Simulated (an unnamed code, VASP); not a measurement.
# VN (Uakitite): VASP beside the unnamed code, part 3 of 3

Aim: how closely do two programs agree when they are given the same cell, functional and k mesh?  The cell comes out of the VASP series on this material, whose earlier steps may have relaxed, scaled or displaced it; both programs get it as it stands.

VASP 6.6.1 and the unnamed code.

So far. Step 3 (unnamed code: single point, PBE with D3(BJ), DFT+U): The run ends at a pressure of 21.47 GPa. Step 5 (VASP: band structure, PBE with D3(BJ), DFT+U): The run ends at a pressure of 0.00 GPa.

**8. VASP: electric field gradients, PBE with D3(BJ), DFT+U**

Level of this step: PBE with D3(BJ), DFT+U (V d 4 eV), spin-polarised from an antiferromagnetic start; plane waves and PAW (V_sv, N) (VASP).

Field gradients test the density near the nuclei, where the PAW reconstruction matters most.

File INCAR:

```
SYSTEM = VN
PREC = Accurate
ENCUT = 520
EDIFF = 1E-07
NELM = 100
ISMEAR = 0
SIGMA = 0.05
LREAL = .FALSE.
ALGO = Normal
GGA = PE
IVDW = 12
NBANDS = 26
ISPIN = 2
MAGMOM = 1.819 -1.819 0 0
LDAU = .TRUE.
LDAUTYPE = 2
LDAUL = 2 -1
LDAUU = 4 0
LDAUJ = 0 0
LDAUPRINT = 1
LASPH = .TRUE.
LMAXMIX = 4
LORBIT = 11
LWAVE = .FALSE.
LCHARG = .FALSE.
KPAR = 4
LEFG = .TRUE.
```

File POSCAR:

```
VN
1.0
    0.0000000000      2.1362288935      2.1362288935
    2.1362288935      0.0000000000      2.1362288935
    4.2420564755      4.2420564755      0.0304013115
V N
2 2
Direct
    0.0000000000      0.0000000000      0.0000000000
    0.0000000000      0.0000000000      0.5000000000
    0.5000000000      0.5000000000      0.2500000000
    0.5000000000      0.5000000000      0.7500000000
```

File KPOINTS:

```
Automatic mesh
0
Gamma
9 9 9
0 0 0
```

Potentials, in the order of the species: V_sv and N (PBE family, release 64).

Launch:

```
$ mpirun -np 4 vasp_std
```

Numbers of over 12 decimals in the logs are rounded to 6 here.

What it wrote:

```text
[... set-up lines as in an earlier step ...]
 entering main loop
       N       E                     dE             d eps       ncg     rms          rms(c)
DAV:   1     0.434310128143E+03    0.43431E+03   -0.20005E+04  8872   0.157E+03
DAV:   2    -0.847730628876E+01   -0.44279E+03   -0.42786E+03  9030   0.492E+02
DAV:   3    -0.407332399374E+02   -0.32256E+02   -0.31516E+02 10210   0.131E+02
DAV:   4    -0.415517624690E+02   -0.81852E+00   -0.81229E+00 10406   0.198E+01
[...]
DAV:  18    -0.321892619452E+02   -0.14214E-05   -0.10273E-05  9060   0.201E-02    0.672E-03
DAV:  19    -0.321892623499E+02   -0.40476E-06   -0.14860E-06  7916   0.999E-03    0.224E-03
DAV:  20    -0.321892623976E+02   -0.47609E-07   -0.40847E-07  7180   0.475E-03
ion   1
     0.0000000   -13.9542664    13.9542664     0.0000000    13.9542664     0.0000000
     0.0000431   -13.9542663    13.9542663     0.0000000    13.9542663     0.0000000
     0.0000593   -13.9542662    13.9542662     0.0000000    13.9542662     0.0000000
     0.0000817   -13.9542660    13.9542660     0.0000000    13.9542660     0.0000000
[...]
0.0000000    -4.6625591     4.6625591    -0.0000000     4.6625591    -0.0000000
     0.0000281    -4.6625584     4.6625584    -0.0000000     4.6625584    -0.0000000
     0.0000381    -4.6625579     4.6625579    -0.0000000     4.6625579    -0.0000000
     0.0000517    -4.6625571     4.6625571    -0.0000000     4.6625571    -0.0000000
     0.0000701    -4.6625558     4.6625558    -0.0000000     4.6625558    -0.0000000

ion   4
     0.0000000    -2.1814395     2.1814395    -0.0000000     2.1814395    -0.0000000
     0.0000281    -2.1814395     2.1814395    -0.0000000     2.1814395    -0.0000000
     0.0000381    -2.1814394     2.1814394    -0.0000000     2.1814394    -0.0000000
     0.0000517    -2.1814394     2.1814394    -0.0000000     2.1814394    -0.0000000
     0.0000701    -2.1814394     2.1814394    -0.0000000     2.1814394    -0.0000000

     0.0000000    -4.6625591     4.6625591    -0.0000000     4.6625591    -0.0000000
     0.0000281    -4.6625584     4.6625584    -0.0000000     4.6625584    -0.0000000
     0.0000381    -4.6625579     4.6625579    -0.0000000     4.6625579    -0.0000000
     0.0000517    -4.6625571     4.6625571    -0.0000000     4.6625571    -0.0000000
     0.0000701    -4.6625558     4.6625558    -0.0000000     4.6625558    -0.0000000

   1 F= -.33848940E+02 E0= -.33848940E+02  d E =-.228214E-34  mag=    -0.0000
```

OUTCAR, selected parts (step 8):

```text
 Edisp (eV)   -1.65968

  Total      -0.00210    -0.00210    -0.00210    -0.00139     0.00139     0.00139
  in kB      -0.08707    -0.08707    -0.08707    -0.05789     0.05789     0.05789
  external pressure =       -0.09 kB  Pullay stress =        0.00 kB

 POSITION                                       TOTAL-FORCE (eV/Angst)
 -----------------------------------------------------------------------------------
      0.00000      0.00000      0.00000         0.000000     -0.000000     -0.000000
      2.12103      2.12103      0.01520        -0.000000     -0.000000     -0.000000
      2.12863      2.12863      2.14383         0.000000      0.000000      0.000000
      4.24966      4.24966      2.15903        -0.000000      0.000000     -0.000000
 -----------------------------------------------------------------------------------
    total drift:                                0.000000     -0.000000     -0.000000

  FREE ENERGIE OF THE ION-ELECTRON SYSTEM (eV)
  ---------------------------------------------------
  free  energy   TOTEN  =       -33.8489400478 eV

  energy  without entropy=      -33.8489400478  energy(sigma->0) =      -33.84894005

[... 3 parts as in an earlier step ...]

[... 1 further part left out ...]
[key lines of the parts left out:]
E-fermi :   9.9797
```

The run ends at a pressure of -0.01 GPa.

**9. The unnamed code: electric field gradients, PBE with D3(BJ), DFT+U**

The same cell, functional, mesh and smearing now go to the unnamed code, which takes its cutoff from its data sets.

The cell comes out of the VASP series on this material, whose earlier steps may have relaxed, scaled or displaced it; both programs get it as it stands.

File input.yaml:

```yaml
crystal:
  lattice:
    - [0.0, 2.1362288935, 2.1362288935]
    - [2.1362288935, 0.0, 2.1362288935]
    - [4.2420564755, 4.2420564755, 0.0304013115]
  atoms:
    - { symbol: V, position: [0.0, 0.0, 0.0], spin: 1.819 }
    - { symbol: V, position: [0.0, 0.0, 0.5], spin: -1.819 }
    - { symbol: "N", position: [0.5, 0.5, 0.25] }
    - { symbol: "N", position: [0.5, 0.5, 0.75] }
hamiltonian:
  xc: pbe
  pseudopotentials: { kind: paw }
  dispersion: d3bj
  hubbard: { sites: [{ species: V, l: d, u_eff: 4.0 }] }
magnetization:
  spin_polarized: true
kpoints:
  mp_grid: { grid: [9, 9, 9] }
scf:
  occupations: { method: gaussian, width: 0.05 }
  n_extra_bands: 8
output:
  forces: true
  stress: true
  eigenvalues: true
  efg: {}
  write_density: true
  write_potential: true
  elf: true
  volumetric_format: npy
```

Launch:

```
$ dft run input.yaml --threads 2 --pin off --max-ram 4608MiB --backend cpu --events-out ev --progress --plain --runs-dir out
```

What it wrote:

```text
[...]
Crystal: 4 atoms, lattice volume = 38.578 Å³
Basis set: ecut = 420 eV, 719 PW (Γ), exchange–correlation on 48×48×90 points (8 copies of the dense FFT grid, shifted against one another)
Bands: 26, of which v1, the nominal top of the filled ones, is band 18 counted from 1 (17 counted from 0)
Symmetry: 12 space group operations
[...]
k-point 1 ↑: bands = [... 14 lower, 13.1771, 14.6180, 14.6472, 14.6472, 16.4457, 17.3311, 17.3311, 18.8420, ... 4 higher]
  k-point 2 ↑: bands = [... 14 lower, 13.1773, 13.8598, 14.1775, 14.1775, 16.6518, 17.9349, 17.9349, 18.5693, ... 4 higher]
  k-point 84 ↓: bands = [... 14 lower, 12.0183, 12.1104, 14.8059, 15.1595, 17.1228, 18.5584, 19.0789, 19.2058, ... 4 higher]
Occupation matrices written to <dir>
[key lines of the parts left out:]
SCF converged after 23 iterations
Magnetization: 0.0000 μB (18.0000 up, 18.0000 down)
Free energy (F): -6591.697641 eV
Fermi energy:    15.837128 eV
P = ⅓ Tr σ = -3.6385 GPa (-36.385 kbar)
```

Wall time 1.7 min (2 threads of Arm Neoverse N1, shared host); peak memory 1.3 GiB; 3.4 min of CPU time.

The run ends at a pressure of -3.64 GPa.

**10. Comparison**

What differs besides the data sets and the points named for the pairs above, as far as they apply: the unnamed code adds the response of the frozen cores to the gradients, VASP leaves it out. Total energies have different zeros and are not compared.

Compared:

```
              quantity  unnamed  VASP  difference
        pressure (GPa)   -3.64  -0.01       -3.63
gap on the k mesh (eV)   0.951  0.873      +0.078
     moment on V1 (μB)    1.57   1.82       -0.25
     moment on V2 (μB)   -1.57  -1.82       +0.25
      Vzz at V1 (V/Å²)    87.8   71.9       +15.8
      Vzz at V2 (V/Å²)    87.8   71.9       +15.8
      Vzz at N3 (V/Å²)     9.2    9.8        -0.6
      Vzz at N4 (V/Å²)     9.2    9.8        -0.6
```

The unnamed code's pressure holds a Pulay correction of 0.56 GPa; VASP's holds none.

**11. Results**

| Property | Result |
| --- | --- |
| difference in moment on V1 (single point, PBE with D3(BJ), DFT+U) | -0.28 μB |
| difference in moment on V1 (band structure, PBE with D3(BJ), DFT+U) | -0.25 μB |
| difference in moment on V1 (electric field gradients, PBE with D3(BJ), DFT+U) | -0.25 μB |

The difference in moment on V1 is -0.28 μB (single point, PBE with D3(BJ), DFT+U). How closely two codes agree says nothing of how well the functional describes the real material.

[Lines on the potential files, build, host, timing and source positions are cut from VASP's logs without a mark.]

[Logs are printed without paths, hosts, clocks, repeated set-up lines and the standing remarks that a program may print on its own settings, such as how far it seeks lower states.]

[Hosts, paths, dates, database ids (printed as entryN), source tags and the programs' standing remarks are cut or masked in the printed files.]
